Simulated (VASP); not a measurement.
# SrVO3: phonons from a supercell

How does the lattice of SrVO3 vibrate? The start is a cell from a database of measured crystal structures.

Program: VASP 6.6.1. Level of theory: PBEsol, spin-polarised from a ferromagnetic start (one magnetic atom a cell); plane waves and PAW (Sr_sv, V_sv, O), in the first sound run; inputs show where later runs differ. Results are calculated unless marked as measured.

## (1) Starting point

The structure is cubic, space group Pm-3m (No. 221). The conventional cell has a = 3.841 Å, b = 3.841 Å, c = 3.841 Å, α = 90.00°, β = 90.00°, γ = 90.00°. Nearest to Sr lie 12 O at 2.72 Å. Nearest to V lie 6 O at 1.92 Å. O has 2 V at 1.92 Å and 4 Sr at 2.72 Å nearest. Farther neighbours and most contacts between anions are not listed.

Structure file:

```xyz
5
Lattice="3.8409 0.0000 0.0000 0.0000 3.8409 0.0000 0.0000 0.0000 3.8409" Properties=species:S:1:pos:R:3 pbc="T T T"
Sr    1.9204    1.9204    1.9204
V     0.0000    0.0000    0.0000
O     0.0000    0.0000    1.9204
O     0.0000    1.9204    0.0000
O     1.9204    0.0000    0.0000
```

## (2) Relax the host

First cell and atoms are relaxed at a raised cutoff, so that later runs start from this functional's own cell.

Contents of INCAR:

```
SYSTEM = SrVO3
PREC = Accurate
ENCUT = 520
EDIFF = 1E-06
NELM = 120
ISMEAR = 0
SIGMA = 0.05
LREAL = .FALSE.
ALGO = Normal
GGA = PS
NBANDS = 31
ISPIN = 2
MAGMOM = 0 2 0 0 0
LASPH = .TRUE.
LMAXMIX = 4
LORBIT = 11
LWAVE = .FALSE.
LCHARG = .FALSE.
KPAR = 4
IBRION = 2
NSW = 40
ISIF = 3
EDIFFG = -0.02
POTIM = 0.4
```

Contents of POSCAR:

```
SrVO3
1.0
    3.8409000000      0.0000000000      0.0000000000
    0.0000000000      3.8409000000      0.0000000000
    0.0000000000      0.0000000000      3.8409000000
Sr V O
1 1 3
Direct
    0.5000000000      0.5000000000      0.5000000000
    0.0000000000      0.0000000000      0.0000000000
    0.0000000000      0.0000000000      0.5000000000
    0.0000000000      0.5000000000      0.0000000000
    0.5000000000      0.0000000000      0.0000000000
```

Contents of KPOINTS:

```
Automatic mesh
0
Gamma
5 5 5
0 0 0
```

The projector-augmented-wave data sets are Sr_sv, V_sv and O (PBE family, release 64).

Command:

```bash
$ mpirun -np 4 vasp_std
```

The log of the run:

```text
[banner, memory and clock lines left out]
running    4 mpi-ranks, on    1 nodes
 distrk:  each k-point on    1 cores,    4 groups
 distr:  one band on    1 cores,    1 groups

 POSCAR found type information on POSCAR SrV O
 POSCAR found :  3 types and       5 ions
|                                                                             |
|               ----> ADVICE to this user running VASP <----                  |
|                                                                             |
|     You enforced a specific xc type in the INCAR file but a different       |
|     [... a line on the potential file left out ...]
|     I HOPE YOU KNOW WHAT YOU ARE DOING!                                     |
|                                                                             |

 LDA part: xc-table for (Slater+PW92), standard interpolation
 POSCAR, INCAR and KPOINTS ok, starting setup
 FFT: planning ... GRIDC
 FFT: planning ... GRID_SOFT
 FFT: planning ... GRID
 WAVECAR not read
 entering main loop
       N       E                     dE             d eps       ncg     rms          rms(c)
DAV:   1     0.376373716370E+03    0.37637E+03   -0.21397E+04  1240   0.138E+03
DAV:   2    -0.262805939935E+02   -0.40265E+03   -0.38656E+03  1435   0.397E+02
DAV:   3    -0.502288438951E+02   -0.23948E+02   -0.23718E+02  1586   0.100E+02
DAV:   4    -0.509129965901E+02   -0.68415E+00   -0.68266E+00  1740   0.124E+01
DAV:   5    -0.509241388753E+02   -0.11142E-01   -0.11142E-01  1530   0.128E+00    0.402E+01
DAV:   6    -0.427694189155E+02    0.81547E+01   -0.43769E+01  1288   0.591E+01    0.178E+01
DAV:   7    -0.419871664978E+02    0.78225E+00   -0.17615E+01  1263   0.376E+01    0.180E+01
DAV:   8    -0.413437437866E+02    0.64342E+00   -0.17411E+00  1340   0.118E+01    0.560E+00
DAV:   9    -0.413826667975E+02   -0.38923E-01   -0.27439E-01  1556   0.418E+00    0.249E+00
DAV:  10    -0.413420206697E+02    0.40646E-01   -0.10646E-01  1296   0.309E+00    0.566E-01
DAV:  11    -0.413400205937E+02    0.20001E-02   -0.85930E-03  1416   0.733E-01    0.252E-01
DAV:  12    -0.413399160900E+02    0.10450E-03   -0.26282E-03  1415   0.339E-01    0.104E-01
DAV:  13    -0.413399050974E+02    0.10993E-04   -0.38514E-04  1375   0.117E-01    0.103E-01
DAV:  14    -0.413398548545E+02    0.50243E-04   -0.44931E-05  1422   0.621E-02    0.660E-02
DAV:  15    -0.413398082074E+02    0.46647E-04   -0.79995E-05  1247   0.802E-02    0.181E-02
DAV:  16    -0.413398062974E+02    0.19100E-05   -0.12236E-05  1463   0.251E-02    0.355E-03
DAV:  17    -0.413398063068E+02   -0.94096E-08   -0.65429E-07   656   0.584E-03
   1 F= -.41339806E+02 E0= -.41337922E+02  d E =-.413398E+02  mag=     0.7600
 curvature:   0.00 expect dE= 0.000E+00 dE for cont linesearch  0.000E+00
 trial: gam= 0.00000 g(F)=  0.000E+00 g(S)=  0.259E-01 ort = 0.000E+00 (trialstep = 0.100E+01)
 search vector abs. value=  0.259E-01
 bond charge predicted
       N       E                     dE             d eps       ncg     rms          rms(c)
DAV:   1    -0.415534652862E+02   -0.21366E+00   -0.47822E+00  1366   0.186E+01    0.546E+00
DAV:   2    -0.413804487959E+02    0.17302E+00   -0.60630E-01  1373   0.721E+00    0.147E+00
DAV:   3    -0.413571699772E+02    0.23279E-01   -0.17362E-01  1491   0.322E+00    0.132E+00
DAV:   4    -0.413450037103E+02    0.12166E-01   -0.41372E-02  1750   0.186E+00    0.485E-01
DAV:   5    -0.413448153871E+02    0.18832E-03   -0.28624E-03  1999   0.310E-01    0.420E-01
DAV:   6    -0.413451000089E+02   -0.28462E-03   -0.15117E-03  1860   0.188E-01    0.210E-01
DAV:   7    -0.413451533180E+02   -0.53309E-04   -0.19003E-04  1766   0.834E-02    0.648E-02
DAV:   8    -0.413451550908E+02   -0.17728E-05   -0.61332E-05  1733   0.390E-02    0.223E-02
DAV:   9    -0.413451575294E+02   -0.24386E-05   -0.40037E-06  1610   0.128E-02    0.612E-03
DAV:  10    -0.413451576632E+02   -0.13384E-06   -0.39928E-07   763   0.372E-03
   2 F= -.41345158E+02 E0= -.41343374E+02  d E =-.535136E-02  mag=     0.7600
 trial-energy change:   -0.005351  1 .order   -0.005213   -0.025898    0.015472
 step:   0.6307(harm=  0.6260)  dis= 0.00000  next Energy=   -41.348008 (dE=-0.820E-02)
 bond charge predicted
       N       E                     dE             d eps       ncg     rms          rms(c)
DAV:   1    -0.413767295066E+02   -0.31572E-01   -0.65737E-01  1359   0.695E+00    0.201E+00
DAV:   2    -0.413539918000E+02    0.22738E-01   -0.92618E-02  1373   0.285E+00    0.611E-01
DAV:   3    -0.413497447994E+02    0.42470E-02   -0.27661E-02  1485   0.131E+00    0.509E-01
DAV:   4    -0.413480160316E+02    0.17288E-02   -0.61059E-03  1742   0.703E-01    0.206E-01
DAV:   5    -0.413479855291E+02    0.30503E-04   -0.39754E-04  2037   0.116E-01    0.178E-01
DAV:   6    -0.413480189536E+02   -0.33424E-04   -0.22006E-04  1844   0.722E-02    0.876E-02
DAV:   7    -0.413480173421E+02    0.16115E-05   -0.32388E-05  1767   0.341E-02    0.257E-02
DAV:   8    -0.413480154862E+02    0.18559E-05   -0.11088E-05  1621   0.168E-02    0.899E-03
DAV:   9    -0.413480150254E+02    0.46080E-06   -0.60504E-07  1023   0.552E-03
   3 F= -.41348015E+02 E0= -.41346192E+02  d E =-.820872E-02  mag=     0.7600
 curvature:  -0.31 expect dE=-0.798E-07 dE for cont linesearch -0.798E-07
 trial: gam=-0.00313 g(F)=  0.213E-65 g(S)=  0.255E-06 ort = 0.813E-04 (trialstep = 0.926E+00)
 search vector abs. value=  0.103E-09
 reached required accuracy - stopping structural energy minimisation
```

Run time: 18 s. Hardware: 4 MPI ranks of AMD EPYC 9R45, shared host; peak memory 0.78 GiB; 70 s of CPU time.

Lines that name or quote the potential files are left out of all logs, and their timing lines are given in words.

From OUTCAR (step 2):

```text
ion  position               nearest neighbor table
   1  0.500  0.500  0.500-   3 2.72   4 2.72   5 2.72   4 2.72   5 2.72   3 2.72   5 2.72   5 2.72
                             3 2.72   4 2.72   4 2.72   3 2.72   2 3.33   2 3.33   2 3.33   2 3.33
   2  0.000  0.000  0.000-   3 1.92   4 1.92   5 1.92   3 1.92   4 1.92   5 1.92   1 3.33   1 3.33
                             1 3.33   1 3.33   1 3.33   1 3.33   1 3.33   1 3.33
   3  0.000  0.000  0.500-   2 1.92   2 1.92   1 2.72   1 2.72   1 2.72   1 2.72
   4  0.000  0.500  0.000-   2 1.92   2 1.92   1 2.72   1 2.72   1 2.72   1 2.72
   5  0.500  0.000  0.000-   2 1.92   2 1.92   1 2.72   1 2.72   1 2.72   1 2.72

  LATTYP: Found a simple cubic cell.
 ALAT       =     3.8409000000

 Subroutine GETGRP returns: Found 48 space group operations
 (whereof 48 operations were pure point group operations)

The static configuration has the point symmetry O_h .

 Found     10 irreducible k-points:

   k-points           NKPTS =     10   k-points in BZ     NKDIM =     10   number of bands    NBANDS=     31

   dimension x,y,z NGX =    30 NGY =   30 NGZ =   30
   dimension x,y,z NGXF=    60 NGYF=   60 NGZF=   60

   ENCUT  =  520.0 eV  38.22 Ry    6.18 a.u.   7.14  7.14  7.14*2*pi/ulx,y,z

   NELECT =      41.0000    total number of electrons

 k-points in reciprocal lattice and weights: Automatic mesh
   0.00000000  0.00000000  0.00000000       0.008
   0.20000000  0.00000000  0.00000000       0.048
   0.40000000  0.00000000  0.00000000       0.048
   0.20000000  0.20000000  0.00000000       0.096
   0.40000000  0.20000000  0.00000000       0.192
   0.40000000  0.40000000  0.00000000       0.096
   0.20000000  0.20000000  0.20000000       0.064
   0.40000000  0.20000000  0.20000000       0.192
   0.40000000  0.40000000  0.20000000       0.192
   0.40000000  0.40000000  0.40000000       0.064

 average (electrostatic) potential at core
       1 -33.7287       2 -75.6228       3 -69.4392       4 -69.4392       5 -69.4392

 E-fermi :   6.2568

 spin component 1
 k-point     1 :       0.0000    0.0000    0.0000
  band No.  band energies     occupation
    ...
     19       3.8887      1.00000
     20       3.8887      1.00000
     21       4.9418      1.00000
     22       4.9418      1.00000
     23       4.9418      1.00000
     24       7.4507      0.00000
     25       7.4507      0.00000
     26       9.7458      0.00000
     27       9.7458      0.00000
     28      10.9894      0.00000
    ...

 k-point     2 :       0.2000    0.0000    0.0000
  band No.  band energies     occupation
    ...
     19       3.6333      1.00000
     20       3.6333      1.00000
     21       4.9831      1.00000
     22       5.8702      1.00000
     23       5.8702      1.00000
     24       7.4604      0.00000
     25       8.5465      0.00000
     26      10.4308      0.00000
     27      10.4615      0.00000
     28      11.9217      0.00000
    ...

 k-point     3 :       0.4000    0.0000    0.0000
  band No.  band energies     occupation
    ...
     17       1.7736      1.00000
     18       2.1609      1.00000
     19       3.4471      1.00000
     20       3.4471      1.00000
     21       5.0518      1.00000
     22       6.8717      0.00000
     23       6.8718      0.00000
     24       7.4700      0.00000
     25       9.6896      0.00000
     26      11.6280      0.00000
    ...

 k-point     4 :       0.2000    0.2000    0.0000
  band No.  band energies     occupation
    ...
     19       3.1537      1.00000
     20       3.3621      1.00000
     21       5.8035      1.00000
     22       5.9440      1.00000
     23       6.1453      0.99919
     24       7.9891      0.00000
     25       9.1897      0.00000
     26      10.9540      0.00000
     27      11.1176      0.00000
     28      12.3459      0.00000
    ...

 k-point     5 :       0.4000    0.2000    0.0000
  band No.  band energies     occupation
    ...
     17       2.1955      1.00000
     18       2.8201      1.00000
     19       2.8384      1.00000
     20       3.2921      1.00000
     21       5.8863      1.00000
     22       6.8590      0.00000
     23       6.8806      0.00000
     24       8.1255      0.00000
     25      10.2927      0.00000
     26      11.9515      0.00000
    ...

 k-point     6 :       0.4000    0.4000    0.0000
  band No.  band energies     occupation
    ...
     16       1.1255      1.00000
     17       2.2853      1.00000
     18       2.4831      1.00000
     19       2.6531      1.00000
     20       4.0140      1.00000
     21       6.8213      0.00000
     22       6.8638      0.00000
     23       7.1639      0.00000
     24       8.4687      0.00000
     25      11.4253      0.00000
    ...

  Total       -0.0033188     -0.0033188     -0.0033188     -0.0000000     -0.0000000      0.0000000
  in kB       -0.0953054     -0.0953054     -0.0953054     -0.0000000     -0.0000000      0.0000000
  external PRESSURE =      -0.0953054 kB  Pullay stress =       0.0000000 kB

  energy-cutoff  :      520.00
  volume of cell :       55.79
      direct lattice vectors                 reciprocal lattice vectors
     3.821126099 -0.000000000  0.000000000     0.261702957  0.000000000  0.000000000
    -0.000000000  3.821126099  0.000000000     0.000000000  0.261702957  0.000000000
    -0.000000000  0.000000000  3.821126099    -0.000000000 -0.000000000  0.261702957

 POSITION                                       TOTAL-FORCE (eV/Angst)
 -----------------------------------------------------------------------------------
      1.91056      1.91056      1.91056         0.000000      0.000000      0.000000
      0.00000      0.00000      0.00000        -0.000000      0.000000      0.000000
     -0.00000      0.00000      1.91056        -0.000000      0.000000      0.000000
     -0.00000      1.91056      0.00000        -0.000000      0.000000      0.000000
      1.91056     -0.00000      0.00000        -0.000000      0.000000      0.000000
 -----------------------------------------------------------------------------------
    total drift:                               -0.000000     -0.000000      0.000000

  FREE ENERGIE OF THE ION-ELECTRON SYSTEM (eV)
  ---------------------------------------------------
  free  energy   TOTEN  =       -41.3480150254 eV

  energy  without entropy=      -41.3443684129  energy(sigma->0) =      -41.34619172

 reached required accuracy - stopping structural energy minimisation

 total charge
# of ion       s       p       d       tot
------------------------------------------
    1        1.999   5.769   0.231   7.999
    2        2.295   6.370   2.984  11.648
    3        1.559   3.472   0.000   5.031
    4        1.559   3.472   0.000   5.031
    5        1.559   3.472   0.000   5.031
--------------------------------------------------
tot          8.971  22.555   3.214  34.740

 magnetization (x)
# of ion       s       p       d       tot
------------------------------------------
    1        0.000  -0.001   0.003   0.002
    2        0.004   0.005   0.688   0.698
    3       -0.001  -0.001   0.000  -0.001
    4       -0.001  -0.001   0.000  -0.001
    5       -0.001  -0.001   0.000  -0.001
--------------------------------------------------
tot          0.002   0.003   0.691   0.697

[... 6 further parts left out ...]
```

CONTCAR:

```
SrVO3
   1.00000000000000
     3.8211260994588945   -0.0000000000000000    0.0000000000000000
    -0.0000000000000000    3.8211260994588945    0.0000000000000000
    -0.0000000000000000    0.0000000000000000    3.8211260994588945
  Sr              V               O
     1     1     3
Direct
     0.5000000000000000    0.5000000000000000    0.5000000000000000
     0.0000000000000000    0.0000000000000000    0.0000000000000000
     0.0000000000000000    0.0000000000000000    0.5000000000000000
     0.0000000000000000    0.5000000000000000    0.0000000000000000
     0.5000000000000000    0.0000000000000000    0.0000000000000000
```

The cell holds one magnetic atom, so no antiferromagnetic order fits into it. The k-mesh is coarse for a metal. The PAW data sets were made with PBE, which is usual practice but a small mismatch for other functionals. Oxides and halides of V are often magnetic insulators, and a metal at this level, without U or exact exchange, may be an artefact, though some of them are metals in fact. The run keeps the 48 symmetry operations of its start, so it cannot find a distortion of lower symmetry.

Relaxation path:

```tsv
step	energy less that of the first step (eV)	largest force (eV/Å)	pressure (GPa)	volume (Å³)
1	0.0000	0.0000	-2.99	56.66
2	-0.0054	0.0000	1.83	55.29
3	-0.0082	0.0000	-0.01	55.79
```

```tsv
conventional cell, symmetrised	before	after	change
a (Å)	3.841	3.821	-0.5 %
b (Å)	3.841	3.821	-0.5 %
c (Å)	3.841	3.821	-0.5 %
volume (Å³/atom)	11.33	11.16	-1.5 %
```

Final coordinates:

```xyz
5
Lattice="3.8211 0.0000 0.0000 0.0000 3.8211 0.0000 0.0000 0.0000 3.8211" Properties=species:S:1:pos:R:3 pbc="T T T"
Sr    1.9106    1.9106    1.9106
V     0.0000    0.0000    0.0000
O     0.0000    0.0000    1.9106
O     0.0000    1.9106    0.0000
O     1.9106    0.0000    0.0000
```

This step gave:

| Item | Value |
| --- | --- |
| electronic cycles | 36 |
| electrons | 41 |
| free energy (TOTEN) | -41.35 eV |
| energy at zero smearing | -41.35 eV |
| Fermi energy | 6.257 eV |
| pressure | -0.009531 GPa |
| moment of the cell, from the last line of the log | 0.76 μB |
| labelled metallic, from the levels on this mesh | yes |

Spin moment in the PAW sphere by atom:

```tsv
atom	spin moment in the PAW sphere (μB)
Sr1	0.002
V2	0.698
O3	-0.001
O4	-0.001
O5	-0.001
```

The run ended after 3 ionic steps, 0.008 eV below its first step, once forces and stress met EDIFFG = -0.02.

(Continued in part 2 of 4.)

[Lines on the potential files, build, host, timing and source positions are cut from VASP's logs without a mark.]

[Logs are printed without paths, hosts, clocks, repeated set-up lines and the standing remarks that a program may print on its own settings, such as how far it seeks lower states.]

[Hosts, paths, dates, database ids (printed as entryN), source tags and the programs' standing remarks are cut or masked in the printed files.]

[Runs that stopped without an error message from VASP are left out.]
